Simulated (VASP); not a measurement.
# EuMnSbF: interstitial N from one void to a neighbouring one, part 4 of 5

Wanted: the minimum-energy path in EuMnSbF for this move: interstitial N from one void to a neighbouring one. The start is a cell from a database of measured crystal structures.

VASP 6.6.1, plane waves and PAW; the level of theory is named at each step.

Still holding for the runs below: The data set Eu_2 holds the 4f electrons frozen in the core, so no f bands or f moments appear. The magnetic state follows from one typed start and may not be the lowest.

So far. Step 2 (Relax the host): An edge changed by 4 % against the database cell. In a metal the coarse mesh may share the blame. Step 3 (Relax the host again, on a new basis): The start already met the threshold, so nothing moved.

### Step 4. Relax the start (continued)

Level of this step: PBE, spin-polarised from a ferromagnetic start, 4f electrons in the core; plane waves and PAW (Eu_2, Sb, Mn, F, N) (VASP).

The steps of the relaxation:

```csv
step,energy less that of the first step (eV),largest force (eV/Å)
1,0.0000,3.3234
2,-0.6726,1.8995
3,-1.2050,1.2086
4,-1.2425,1.3399
5,-1.5318,0.9919
6,-1.6475,0.8215
7,-1.7625,0.4101
8,-1.7654,0.3792
9,-1.8098,0.3035
10,-1.8314,0.2901
11,-1.8532,0.1616
12,-1.8541,0.1637
13,-1.8608,0.0837
14,-1.8613,0.0950
15,-1.8654,0.0546
16,-1.8655,0.0724
17,-1.8668,0.0363
```

The atoms that moved most (Å):

```csv
atom,dx,dy,dz,length
N17,0.012,-0.019,-0.329,0.330
Mn10,0.295,-0.007,0.120,0.318
Mn11,-0.048,0.273,0.083,0.289
Mn12,-0.046,-0.267,0.065,0.279
Sb8,0.061,-0.031,0.269,0.278
Sb7,-0.040,0.005,-0.258,0.261
Mn9,-0.146,0.036,0.086,0.173
Eu1,-0.021,-0.019,-0.069,0.074
```

The relaxed structure:

```cif
data_structure
_symmetry_space_group_name_H-M 'P 1'
_symmetry_Int_Tables_number 1
_cell_length_a 5.8260
_cell_length_b 5.8260
_cell_length_c 9.3377
_cell_angle_alpha 90.000
_cell_angle_beta 90.000
_cell_angle_gamma 90.000
_cell_volume 316.94
loop_
_atom_site_label
_atom_site_type_symbol
_atom_site_fract_x
_atom_site_fract_y
_atom_site_fract_z
_atom_site_occupancy
Eu1 Eu 0.24799 0.25140 0.85881 1
Eu2 Eu 0.74781 0.75165 0.86410 1
Eu3 Eu 0.24804 0.75175 0.13142 1
Eu4 Eu 0.74789 0.25153 0.13143 1
Sb5 Sb 0.24527 0.74624 0.68341 1
Sb6 Sb 0.75334 0.25430 0.68332 1
Sb7 Sb 0.24323 0.25663 0.29471 1
Sb8 Sb 0.75606 0.74261 0.35332 1
Mn9 Mn 0.47540 0.02405 0.50878 1
Mn10 Mn 0.03445 0.46499 0.51328 1
Mn11 Mn 0.02971 0.03104 0.50810 1
Mn12 Mn 0.46853 0.46971 0.50839 1
F13 F 0.99448 0.99715 0.99959 1
F14 F 0.50234 0.50501 0.99952 1
F15 F 0.50179 0.99776 0.00053 1
F16 F 0.99384 0.50570 0.99897 1
N17 N 0.25270 0.24697 0.59044 1
```

Numbers from this step:

```
electronic cycles                                 : 306
electrons                                         : 113
free energy (TOTEN)                               : -104.4687 eV
energy at zero smearing                           : -104.4698 eV
Fermi energy                                      : 5.508 eV
moment of the cell, from the last line of the log : 8.850 μB
```

Spin moment in the PAW sphere by atom:

```csv
atom,spin moment in the PAW sphere (μB)
Eu1,0.01
Eu2,-0.03
Eu3,-0.01
Eu4,-0.01
Sb5,-0.08
Sb6,-0.08
Sb7,-0.07
Sb8,-0.07
Mn9,2.87
Mn10,0.60
Mn11,2.71
Mn12,2.70
F13,0.00
F14,0.00
F15,0.00
F16,0.00
N17,-0.04
```

The run ended after 17 ionic steps, 1.867 eV below its first step, once the forces on the free atoms met EDIFFG = -0.05.

### Step 5. Relax the end

The end state is relaxed in the same way, so that both ends share their errors.

INCAR

```
SYSTEM = Eu4Mn4Sb4NF4
PREC = Normal
ENCUT = 400
EDIFF = 1E-05
NELM = 120
ISMEAR = 1
SIGMA = 0.15
LREAL = Auto
ALGO = Fast
GGA = PE
NBANDS = 92
ISPIN = 2
MAGMOM = 0 0 0 0 0 0 0 0 4 4 4 4 0 0 0 0 0
LASPH = .TRUE.
LMAXMIX = 6
LORBIT = 11
LWAVE = .FALSE.
LCHARG = .FALSE.
NCORE = 3
IBRION = 2
NSW = 60
ISIF = 2
EDIFFG = -0.05
POTIM = 0.4
MAXMIX = 40
ISYM = 0
```

POSCAR

```
Eu4Mn4Sb4NF4
1.0
    4.1195781735      4.1195781735      0.0000000000
   -4.1195781735      4.1195781735      0.0000000000
    0.0000000000      0.0000000000      9.3377438453
Eu Sb Mn F N
4 4 4 4 1
Direct
    0.2497898378      0.2537622360      0.8644029156
    0.7495324114      0.7452642044      0.8674355694
    0.2469200430      0.7470174484      0.1338507536
    0.7507935124      0.2505308530      0.1324193829
    0.2477964042      0.7531725520      0.6766605394
    0.7524153568      0.2512720087      0.6741287977
    0.2535902586      0.2523552384      0.3217024989
    0.7498578234      0.7537942196      0.3228825985
    0.5013367081     -0.0030126841      0.4968261749
   -0.0013492617      0.4991848258      0.5016606235
   -0.0034887465     -0.0044288080      0.4974401459
    0.5037954227      0.4995047454      0.4986286979
    0.0010790541      0.0010841458      0.0010032495
    0.5027496209      0.4984955825     -0.0002031076
    0.5019344086      0.0031910812     -0.0048209810
   -0.0002564710      0.5004166821     -0.0030528766
    0.2492269417      0.7476111762      0.3768472231
```

KPOINTS

```
Automatic mesh
0
Monkhorst-Pack
3 3 2
0 0 0
```

Potentials, in the order of the species: Eu_2, Sb, Mn, F and N (PBE family, release 64).

Command:

```console
> mpirun -np 3 vasp_std
```

The program printed:

```text
[... set-up lines as in an earlier step ...]
 entering main loop
       N       E                     dE             d eps       ncg     rms          rms(c)
DAV:   1     0.121016237460E+04    0.12102E+04   -0.32397E+04  3400   0.956E+02
DAV:   2     0.155534233120E+03   -0.10546E+04   -0.97932E+03  4152   0.393E+02
DAV:   3    -0.855693165618E+02   -0.24110E+03   -0.22412E+03  5736   0.169E+02
DAV:   4    -0.114170231266E+03   -0.28601E+02   -0.27717E+02  5768   0.712E+01
DAV:   5    -0.115380410557E+03   -0.12102E+01   -0.12001E+01  5744   0.164E+01    0.438E+01
RMM:   6    -0.143523388159E+03   -0.28143E+02   -0.13758E+02  3855   0.601E+01    0.756E+01
RMM:   7    -0.100848298292E+03    0.42675E+02   -0.30183E+01  3802   0.328E+01    0.207E+01
RMM:   8    -0.102612871580E+03   -0.17646E+01   -0.54080E+00  3981   0.124E+01    0.134E+01
RMM:   9    -0.107092918070E+03   -0.44800E+01   -0.35597E+00  4250   0.645E+00    0.288E+01
RMM:  10    -0.102667039872E+03    0.44259E+01   -0.20780E+00  4037   0.702E+00    0.755E+00
RMM:  11    -0.102687041005E+03   -0.20001E-01   -0.55871E-01  4327   0.257E+00    0.553E+00
RMM:  12    -0.102692202156E+03   -0.51612E-02   -0.19084E-01  4109   0.184E+00    0.493E+00
RMM:  13    -0.102648008761E+03    0.44193E-01   -0.96846E-02  4296   0.100E+00    0.239E+00
RMM:  14    -0.102723579211E+03   -0.75570E-01   -0.84693E-02  4129   0.104E+00    0.419E+00
RMM:  15    -0.102647010431E+03    0.76569E-01   -0.51522E-02  3883   0.992E-01    0.116E+00
RMM:  16    -0.102650380392E+03   -0.33700E-02   -0.21130E-02  4100   0.337E-01    0.638E-01
RMM:  17    -0.102652560569E+03   -0.21802E-02   -0.47899E-03  4154   0.197E-01    0.491E-01
RMM:  18    -0.102653456314E+03   -0.89575E-03   -0.16906E-03  3598   0.100E-01    0.439E-01
RMM:  19    -0.102654924825E+03   -0.14685E-02   -0.91905E-04  3438   0.916E-02    0.388E-01
RMM:  20    -0.102655346084E+03   -0.42126E-03   -0.40576E-04  3175   0.557E-02    0.385E-01
RMM:  21    -0.102654803918E+03    0.54217E-03   -0.81143E-05  2844   0.480E-02    0.380E-01
RMM:  22    -0.102653119275E+03    0.16846E-02   -0.13194E-03  3763   0.111E-01    0.373E-01
RMM:  23    -0.102652622457E+03    0.49682E-03   -0.47877E-04  3459   0.639E-02    0.358E-01
RMM:  24    -0.102652641131E+03   -0.18674E-04   -0.11462E-04  3085   0.404E-02    0.353E-01
RMM:  25    -0.102652757901E+03   -0.11677E-03   -0.77322E-05  2960   0.339E-02    0.343E-01
RMM:  26    -0.102653993078E+03   -0.12352E-02   -0.65298E-04  3678   0.736E-02    0.303E-01
RMM:  27    -0.102654813241E+03   -0.82016E-03   -0.33363E-04  3631   0.587E-02    0.285E-01
RMM:  28    -0.102654245948E+03    0.56729E-03   -0.14316E-04  3162   0.456E-02    0.285E-01
RMM:  29    -0.102653601950E+03    0.64400E-03   -0.36197E-04  3731   0.573E-02    0.291E-01
RMM:  30    -0.102654099856E+03   -0.49791E-03   -0.22568E-04  3433   0.494E-02    0.296E-01
RMM:  31    -0.102654800233E+03   -0.70038E-03   -0.81979E-04  3850   0.806E-02    0.310E-01
RMM:  32    -0.102651568427E+03    0.32318E-02   -0.11981E-02  4637   0.298E-01    0.325E-01
RMM:  33    -0.102649938766E+03    0.16297E-02   -0.12769E-02  4524   0.277E-01    0.583E-01
RMM:  34    -0.102651851387E+03   -0.19126E-02   -0.41534E-03  4374   0.209E-01    0.408E-01
RMM:  35    -0.102652449443E+03   -0.59806E-03   -0.26599E-03  4151   0.143E-01    0.339E-01
RMM:  36    -0.102652382000E+03    0.67443E-04   -0.17268E-03  3895   0.117E-01    0.377E-01
RMM:  37    -0.102651841438E+03    0.54056E-03   -0.12330E-03  3952   0.100E-01    0.443E-01
RMM:  38    -0.102651965333E+03   -0.12389E-03   -0.89268E-05  3208   0.470E-02    0.436E-01
RMM:  39    -0.102652125665E+03   -0.16033E-03   -0.20351E-05  2541   0.288E-02    0.431E-01
RMM:  40    -0.102652206467E+03   -0.80802E-04   -0.10655E-05  2349   0.153E-02    0.428E-01
RMM:  41    -0.102653999942E+03   -0.17935E-02   -0.23438E-03  3961   0.126E-01    0.400E-01
RMM:  42    -0.102656906125E+03   -0.29062E-02   -0.56063E-03  4386   0.195E-01    0.457E-01
RMM:  43    -0.102658210945E+03   -0.13048E-02   -0.76085E-04  3804   0.777E-02    0.491E-01
RMM:  44    -0.102658214208E+03   -0.32631E-05   -0.46853E-05  3056   0.401E-02
   1 F= -.10265821E+03 E0= -.10265360E+03  d E =-.102658E+03  mag=     7.3421
 curvature:   0.00 expect dE= 0.000E+00 dE for cont linesearch  0.000E+00
 trial: gam= 0.00000 g(F)=  0.713E+00 g(S)=  0.000E+00 ort = 0.000E+00 (trialstep = 0.100E+01)
 search vector abs. value=  0.713E+00
 bond charge predicted
       N       E                     dE             d eps       ncg     rms          rms(c)
DAV:   1    -0.102586075861E+03    0.72135E-01   -0.90121E+01  3856   0.248E+01    0.497E+00
RMM:   2    -0.102376916089E+03    0.20916E+00   -0.48884E+00  4294   0.924E+00    0.855E+00
RMM:   3    -0.101512915345E+03    0.86400E+00   -0.27677E+00  4360   0.517E+00    0.134E+01
RMM:   4    -0.102186990786E+03   -0.67408E+00   -0.46467E-01  4330   0.280E+00    0.104E+01
RMM:   5    -0.820029430864E+02    0.20184E+02   -0.22924E+01  4881   0.152E+01    0.309E+01
RMM:   6    -0.737614015894E+02    0.82415E+01   -0.25916E+00  4811   0.490E+00    0.354E+01
RMM:   7    -0.717581531868E+02    0.20032E+01   -0.15458E+00  4544   0.346E+00    0.389E+01
RMM:   8    -0.551524280758E+02    0.16606E+02   -0.28742E+00  4768   0.532E+00    0.474E+01
RMM:   9    -0.555972042357E+02   -0.44478E+00   -0.28072E-01  4332   0.131E+00    0.478E+01
RMM:  10    -0.457275012383E+02    0.98697E+01   -0.56379E-01  4447   0.280E+00    0.533E+01
RMM:  11    -0.447967083916E+02    0.93079E+00   -0.61139E-02  4300   0.846E-01    0.541E+01
RMM:  12    -0.445636683224E+02    0.23304E+00   -0.14093E-02  4066   0.436E-01    0.542E+01
RMM:  13    -0.406810196516E+02    0.38826E+01   -0.26626E+00  4930   0.517E+00    0.615E+01
RMM:  14    -0.489578482094E+02   -0.82768E+01   -0.43140E-01  4757   0.241E+00    0.569E+01
RMM:  15    -0.524883291881E+02   -0.35305E+01   -0.46598E-01  4648   0.238E+00    0.513E+01
RMM:  16    -0.506257332255E+02    0.18626E+01   -0.64903E-02  4489   0.100E+00    0.532E+01
RMM:  17    -0.505797416830E+02    0.45992E-01   -0.10981E-02  3954   0.360E-01    0.536E+01
RMM:  18    -0.449272819727E+02    0.56525E+01   -0.58443E-01  4710   0.264E+00    0.589E+01
RMM:  19    -0.366037680099E+02    0.83235E+01   -0.51768E-01  4798   0.243E+00    0.656E+01
RMM:  20    -0.406346892390E+02   -0.40309E+01   -0.14795E-01  4628   0.159E+00    0.609E+01
RMM:  21    -0.399399608308E+02    0.69473E+00   -0.15857E-02  4254   0.494E-01    0.612E+01
RMM:  22    -0.501513427198E+02   -0.10211E+02   -0.56993E-01  4790   0.269E+00    0.556E+01
RMM:  23    -0.101144992588E+02    0.40037E+02   -0.51631E+00  5253   0.829E+00    0.744E+01
RMM:  24    -0.206668099130E+02   -0.10552E+02   -0.35670E-01  4946   0.246E+00    0.717E+01
RMM:  25    -0.304896052503E+02   -0.98228E+01   -0.48701E-01  4933   0.239E+00    0.660E+01
RMM:  26    -0.337754259449E+02   -0.32858E+01   -0.23307E-01  4749   0.162E+00    0.620E+01
RMM:  27    -0.351921215968E+02   -0.14167E+01   -0.10970E-01  4748   0.107E+00    0.603E+01
RMM:  28    -0.930749456842E+02   -0.57883E+02   -0.22759E+01  5388   0.144E+01    0.223E+01
RMM:  29    -0.954565928069E+02   -0.23816E+01   -0.36888E+00  5244   0.472E+00    0.195E+01
RMM:  30    -0.102074488066E+03   -0.66179E+01   -0.10105E+01  5324   0.686E+00    0.103E+01
[...]
RMM:  95    -0.103270019590E+03   -0.64328E-03   -0.16917E-03  4557   0.152E-01    0.237E-01
RMM:  96    -0.103270746004E+03   -0.72641E-03   -0.70463E-04  3737   0.861E-02    0.192E-01
RMM:  97    -0.103271490620E+03   -0.74462E-03   -0.16033E-03  4237   0.116E-01    0.169E-01
RMM:  98    -0.103272199304E+03   -0.70868E-03   -0.14196E-03  4111   0.107E-01    0.176E-01
RMM:  99    -0.103272914598E+03   -0.71529E-03   -0.11060E-03  4255   0.968E-02    0.199E-01
RMM: 100    -0.103273090040E+03   -0.17544E-03   -0.85701E-05  3139   0.456E-02    0.203E-01
RMM: 101    -0.103273133248E+03   -0.43208E-04   -0.22312E-05  2544   0.334E-02    0.205E-01
RMM: 102    -0.103273213728E+03   -0.80480E-04   -0.23139E-05  2549   0.210E-02    0.209E-01
RMM: 103    -0.103273422300E+03   -0.20857E-03   -0.96667E-05  3387   0.291E-02    0.219E-01
RMM: 104    -0.103273596596E+03   -0.17430E-03   -0.55073E-05  2958   0.276E-02    0.227E-01
RMM: 105    -0.103273574406E+03    0.22189E-04   -0.86371E-06  2325   0.191E-02    0.226E-01
RMM: 106    -0.103273573660E+03    0.74669E-06   -0.37831E-06  2267   0.121E-02
   2 F= -.10327357E+03 E0= -.10326790E+03  d E =-.615359E+00  mag=     8.4618
[... from here on, the cycles between the ionic steps are left out ...]
   3 F= -.10360293E+03 E0= -.10360041E+03  d E =-.944715E+00  mag=     7.5763
   4 F= -.10383741E+03 E0= -.10383635E+03  d E =-.117920E+01  mag=     9.2259
   5 F= -.10386078E+03 E0= -.10385099E+03  d E =-.120257E+01  mag=     9.9704
   6 F= -.10420150E+03 E0= -.10419969E+03  d E =-.340724E+00  mag=    10.6806
   7 F= -.10426296E+03 E0= -.10426999E+03  d E =-.402184E+00  mag=    10.5581
   8 F= -.10448521E+03 E0= -.10448010E+03  d E =-.222247E+00  mag=    12.3376
   9 F= -.10450966E+03 E0= -.10450948E+03  d E =-.246694E+00  mag=    13.0265
  10 F= -.10452269E+03 E0= -.10452122E+03  d E =-.259728E+00  mag=    12.8657
  11 F= -.10454859E+03 E0= -.10454624E+03  d E =-.258984E-01  mag=    12.7092
  12 F= -.10455066E+03 E0= -.10454794E+03  d E =-.279714E-01  mag=    12.6385
  13 F= -.10456474E+03 E0= -.10456243E+03  d E =-.140731E-01  mag=    12.2254
  14 F= -.10457320E+03 E0= -.10457244E+03  d E =-.225316E-01  mag=    11.7608
  15 F= -.10458137E+03 E0= -.10458016E+03  d E =-.817260E-02  mag=    11.5306
  16 F= -.10458261E+03 E0= -.10458097E+03  d E =-.940982E-02  mag=    11.3839
  17 F= -.10459123E+03 E0= -.10458990E+03  d E =-.862401E-02  mag=    10.8387
  18 F= -.10459076E+03 E0= -.10459032E+03  d E =-.815668E-02  mag=    10.6087
  19 F= -.10459711E+03 E0= -.10459678E+03  d E =-.145052E-01  mag=    10.6624
  20 F= -.10460423E+03 E0= -.10460470E+03  d E =-.712204E-02  mag=    10.6451
  21 F= -.10460474E+03 E0= -.10460534E+03  d E =-.762638E-02  mag=    10.6431
  22 F= -.10461140E+03 E0= -.10461229E+03  d E =-.666337E-02  mag=    10.6321
  23 F= -.10461280E+03 E0= -.10461385E+03  d E =-.806040E-02  mag=    10.6269
  24 F= -.10461258E+03 E0= -.10461399E+03  d E =-.784263E-02  mag=    10.6138
  25 F= -.10461323E+03 E0= -.10461440E+03  d E =-.848956E-02  mag=    10.6221
  26 F= -.10461316E+03 E0= -.10461445E+03  d E =-.842127E-02  mag=    10.6178
  27 F= -.10461326E+03 E0= -.10461448E+03  d E =-.852390E-02  mag=    10.6204
  28 F= -.10461323E+03 E0= -.10461449E+03  d E =-.849560E-02  mag=    10.6191
  29 F= -.10461326E+03 E0= -.10461449E+03  d E =-.851865E-02  mag=    10.6199
 curvature:  -0.19 expect dE=-0.348E-03 dE for cont linesearch -0.447E-06
 trial: gam= 0.00562 g(F)=  0.186E-02 g(S)=  0.000E+00 ort = 0.207E-03 (trialstep = 0.159E+01)
 search vector abs. value=  0.186E-02
 bond charge predicted
       N       E                     dE             d eps       ncg     rms          rms(c)
DAV:   1    -0.104612157052E+03    0.10958E-02   -0.37676E-01  4104   0.198E+00    0.315E-01
RMM:   2    -0.104614652632E+03   -0.24956E-02   -0.18091E-02  4258   0.598E-01    0.158E-01
RMM:   3    -0.104615183408E+03   -0.53078E-03   -0.46711E-03  4541   0.235E-01    0.114E-01
RMM:   4    -0.104615219173E+03   -0.35765E-04   -0.73348E-04  4008   0.959E-02    0.115E-01
RMM:   5    -0.104615199375E+03    0.19798E-04   -0.12121E-04  3174   0.593E-02    0.113E-01
RMM:   6    -0.104615233624E+03   -0.34249E-04   -0.84593E-05  3146   0.508E-02    0.116E-01
RMM:   7    -0.104615266421E+03   -0.32797E-04   -0.43492E-05  2744   0.349E-02    0.123E-01
RMM:   8    -0.104615255034E+03    0.11386E-04   -0.16233E-05  2405   0.280E-02    0.119E-01
RMM:   9    -0.104615217710E+03    0.37324E-04   -0.87102E-06  2275   0.200E-02    0.105E-01
RMM:  10    -0.104615186504E+03    0.31206E-04   -0.93083E-06  2277   0.169E-02    0.928E-02
RMM:  11    -0.104615166415E+03    0.20089E-04   -0.77006E-06  2270   0.175E-02    0.833E-02
RMM:  12    -0.104615147128E+03    0.19287E-04   -0.12826E-05  2342   0.176E-02    0.724E-02
RMM:  13    -0.104615132307E+03    0.14820E-04   -0.13417E-05  2343   0.202E-02    0.610E-02
RMM:  14    -0.104615117746E+03    0.14561E-04   -0.22296E-05  2467   0.220E-02    0.473E-02
RMM:  15    -0.104615114868E+03    0.28787E-05   -0.12487E-05  2357   0.214E-02
  30 F= -.10461511E+03 E0= -.10461650E+03  d E =-.185919E-02  mag=    10.6293
 trial-energy change:   -0.001859  1 .order   -0.001871   -0.002962   -0.000780
 step:   2.1598(harm=  2.1598)  dis= 0.00825  next Energy=  -104.615266 (dE=-0.201E-02)
 reached required accuracy - stopping structural energy minimisation
```

It took 50 min on 3 MPI ranks of Intel Xeon Platinum 8259CL at 2.50GHz (Skylake/Cascade Lake), shared host; peak memory 0.68 GiB; 2.5 h of CPU time.

[end of part 4 of 5]

[Lines on the potential files, build, host, timing and source positions are cut from VASP's logs without a mark.]

[Logs are printed without paths, hosts, clocks, repeated set-up lines and the standing remarks that a program may print on its own settings, such as how far it seeks lower states.]

[Hosts, paths, dates, database ids (printed as entryN), source tags and the programs' standing remarks are cut or masked in the printed files.]

[Runs that stopped without an error message from VASP are left out.]
